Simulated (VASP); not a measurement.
# NbAu2 (P6/mmm) in VASP: single point with LDA

Aim: the single point of NbAu2 with LDA.

Everything below comes from runs of VASP 6.6.1. Logs are shortened: lines on timing, memory, paths and dates and some standing lists are left out, and cuts for length are marked.

## (1) The structure

Symmetry: P6/mmm, No. 191, hexagonal system. The conventional cell has a = 4.610 Å, b = 4.610 Å, c = 2.720 Å, α = 90.00°, β = 90.00°, γ = 120.00°. Nb (site symmetry 6/mmm) has 2 Nb at 2.72 Å and 12 Au at 2.99 Å as nearest neighbours. Au (site symmetry -6m2) has 5 Au at 2.66 to 2.72 Å and 6 Nb at 2.99 Å as nearest neighbours.

## (2) Single point, LDA, collinear spin, typed start

INCAR reads:

```
PREC = Accurate ; ENCUT = 520
EDIFF = 1E-7 ; ISMEAR = -1
SIGMA = 0.1 ; LREAL = False
LASPH = True ; NELM = 150
ALGO = Normal ; ISIF = 2
LWAVE = False ; LCHARG = False
ISPIN = 2 ; MAGMOM = 0.4 0 0
LORBIT = 11 ; NUPDOWN = 0.4
LMAXMIX = 4 ; GGA = CA
NBANDS = 28
```

KPOINTS reads:

```
Automatic mesh
0
Gamma
  6 6 8
```

POSCAR reads:

```
NbAu2
1.0
    4.6100000000      0.0000000000      0.0000000000
   -2.3050000000      3.9923771114      0.0000000000
    0.0000000000      0.0000000000      2.7200000000
Nb Au
1 2
Direct
    0.0000000000      0.0000000000      0.0000000000
    0.3333333333      0.6666666667      0.5000000000
    0.6666666667      0.3333333333      0.5000000000
```

Potentials or basis: VASP PAW LDA potentials, release 64 (Nb_sv, Au).

Command:

```bash
$ cat potpaw_LDA.64/Nb_sv/POTCAR potpaw_LDA.64/Au/POTCAR > POTCAR
$ mpirun -np 1 vasp_std > vasp.out
```

OUTCAR:

```text
PREC = Accurate
   ENCUT = 520
   EDIFF = 1E-7
   ISMEAR = -1
   LREAL = False
   LASPH = True
   NELM = 150
   ISIF = 2
   ISPIN = 2
   LORBIT = 11
   NUPDOWN = 0.4
   GGA = CA

 ion  position               nearest neighbor table
   1  0.000  0.000  0.000-   2 2.99   3 2.99   2 2.99   3 2.99   2 2.99   2 2.99   3 2.99   3 2.99
                             3 2.99   3 2.99   2 2.99   2 2.99
   2  0.333  0.667  0.500-   3 2.66   3 2.66   3 2.66   1 2.99   1 2.99   1 2.99   1 2.99   1 2.99
                             1 2.99
   3  0.667  0.333  0.500-   2 2.66   2 2.66   2 2.66   1 2.99   1 2.99   1 2.99   1 2.99   1 2.99
                             1 2.99

  LATTYP: Found a hexagonal cell.
 ALAT       =     4.6100000000
 C/A-ratio  =     0.5900216920

  Lattice vectors:

 A1 = (   4.6100000000,   0.0000000000,   0.0000000000)
 A2 = (  -2.3050000000,   3.9923771114,   0.0000000000)
 A3 = (   0.0000000000,   0.0000000000,   2.7200000000)

Analysis of symmetry for initial positions (statically):
=====================================================================
 Subroutine PRICEL returns:
 Original cell was already a primitive cell.

 Routine SETGRP: Setting up the symmetry group for a
 hexagonal supercell.

 Subroutine GETGRP returns: Found 24 space group operations
 (whereof 24 operations were pure point group operations)
 out of a pool of 24 trial point group operations.

The static configuration has the point symmetry D_6h.

Analysis of symmetry for dynamics (positions and initial velocities):
=====================================================================
 Subroutine PRICEL returns:
 Original cell was already a primitive cell.

 Routine SETGRP: Setting up the symmetry group for a
 hexagonal supercell.

 Subroutine GETGRP returns: Found 24 space group operations
 (whereof 24 operations were pure point group operations)
 out of a pool of 24 trial point group operations.

The dynamic configuration has the point symmetry D_6h.

Analysis of structural, dynamic, and magnetic symmetry:
=====================================================================
 Subroutine PRICEL returns:
 Original cell was already a primitive cell.

 Routine SETGRP: Setting up the symmetry group for a
 hexagonal supercell.

 Subroutine GETGRP returns: Found 24 space group operations
 (whereof 24 operations were pure point group operations)
[... 120 lines left out ...]
   EFERMI_NEDOS =   21; number of points for ismear=-14 and -15
   IALGO  =     38    algorithm
   IMIX   =      4    mixing-type and parameters
     AMIX     =   0.40;   BMIX     =  1.00
     AMIX_MAG =   1.60;   BMIX_MAG =  1.00
  volume/ion in A,a.u.               =      16.69       112.61
  Fermi-wavevector in a.u.,A,eV,Ry     =   1.452994  2.745760 28.724491  2.111191
  Thomas-Fermi vector in A             =   2.570311
   LORBIT       =     11    0 simple, 1 ext, 2 COOP (PROOUT), +10 PAW based schemes
   GGA     = CA    functional components
   LHFCALC =     F    Hartree Fock is set to
   AEXX    =    0.0000 exact exchange contribution
   IVDW    =     0    specifies the selected vdW correction
   LEPSILON=     F    determine dielectric tensor
   LRPA    =     F    only Hartree local field effects (RPA)
 spin polarized calculation
  energy-cutoff  :      520.00
  volume of cell :       50.06
 maximum number of plane-waves:      1367
 NGX is ok and might be reduce to    36
   NGX = 17   NGY = 17   NGZ = 11

 number of electron      34.9999994 magnetization       0.4000000

 Free energy of the ion-electron system (eV)
  ---------------------------------------------------
  ext. energy  EPLUGINS =         0.00000000
  ---------------------------------------------------
  free energy    TOTEN  =       -20.70790365 eV

  energy without entropy =      -20.66118025  energy(sigma->0) =      -20.68454195

 E-fermi :  10.9438     XC(G=0): -13.1232

 val. band max:       11.4724787796   @ k =   0.3333   0.0000   0.5000
 cond. band min:      11.0255445065   @ k =   0.1667   0.0000   0.3750
 fundamental gap:     -0.4469342731
 Fermi energy:        11.4988043886

 spin component 1

 k-point     1 :       0.0000    0.0000    0.0000
  band No.  band energies     occupation
      1     -44.0735      1.00000
      2     -20.3702      1.00000
      3     -20.3702      1.00000
      4     -19.4012      1.00000
      5       1.3182      1.00000
      6       3.7652      1.00000
[... 733 lines left out ...]
     27      23.5925      0.00000
     28      24.0218      0.00000

 [... further k-points ...]

 spin component 2

 k-point     1 :       0.0000    0.0000    0.0000
  band No.  band energies     occupation
      1     -43.9123      1.00000
      2     -20.2097      1.00000
      3     -20.2097      1.00000
      4     -19.2045      1.00000
      5       1.3592      1.00000
      6       3.7984      1.00000
[... 733 lines left out ...]
     27      23.6650      0.00000
     28      24.1182      0.00000

 [... further k-points ...]
[... 5 lines left out ...]
  --------------------------------------------------------------------------------------
  -------------------------------------------------------------------------------------
  Total       -0.7695589     -0.7695589     -0.3402949      0.0000000     -0.0000000      0.0000000
  in kB      -24.6292425    -24.6292425    -10.8909209      0.0000000     -0.0000000      0.0000000
  external PRESSURE =     -20.0498020 kB  Pullay stress =       0.0000000 kB

 VOLUME and BASIS-vectors are now :
 -----------------------------------------------------------------------------
  energy-cutoff  :      520.00
  volume of cell :       50.06
      direct lattice vectors                 reciprocal lattice vectors
     4.610000000  0.000000000  0.000000000     0.216919740  0.125238670  0.000000000
    -2.305000000  3.992377111  0.000000000     0.000000000  0.250477340  0.000000000
     0.000000000  0.000000000  2.720000000     0.000000000  0.000000000  0.367647059

 POSITION                                       TOTAL-FORCE (eV/Angst)
 -----------------------------------------------------------------------------------
      0.00000      0.00000      0.00000         0.000000      0.000000     -0.000000
     -0.00000      2.66158      1.36000        -0.000000      0.000000      0.000000
      2.30500      1.33079      1.36000         0.000000     -0.000000     -0.000000
 -----------------------------------------------------------------------------------
    total drift:                                0.000000      0.000000     -0.000000

  FREE ENERGIE OF THE ION-ELECTRON SYSTEM (eV)
  ---------------------------------------------------
  free  energy   TOTEN  =       -20.7079036532 eV

  energy  without entropy=      -20.6611802504  energy(sigma->0) =      -20.68454195

 total charge

# of ion       s       p       d       tot
------------------------------------------
    1        2.165   5.986   2.432  10.582
    2        0.661   0.548   8.640   9.849
    3        0.661   0.548   8.640   9.849
--------------------------------------------------
tot          3.486   7.083  19.712  30.281

 magnetization (x)

# of ion       s       p       d       tot
------------------------------------------
    1        0.003   0.008   0.249   0.260
    2       -0.002   0.006   0.023   0.028
    3       -0.002   0.006   0.023   0.028
--------------------------------------------------
tot         -0.001   0.021   0.296   0.315
```

Run time: 75 s. Hardware: 1 thread of AMD EPYC 9R45 (Zen 5), shared host; peak memory 0.18 GiB.

What came out:

```
Free energy                                           : -20.7079 eV
Pressure                                              : -2.0 GPa
Net moment                                            : 0.40 μB per cell
Site moments                                          : Nb +0.26; Au +0.03 μB
Valence electrons inside the program's atomic spheres : Nb 10.58; Au 9.85
```

Caveat: the total moment is fixed, so each spin has its own Fermi level.
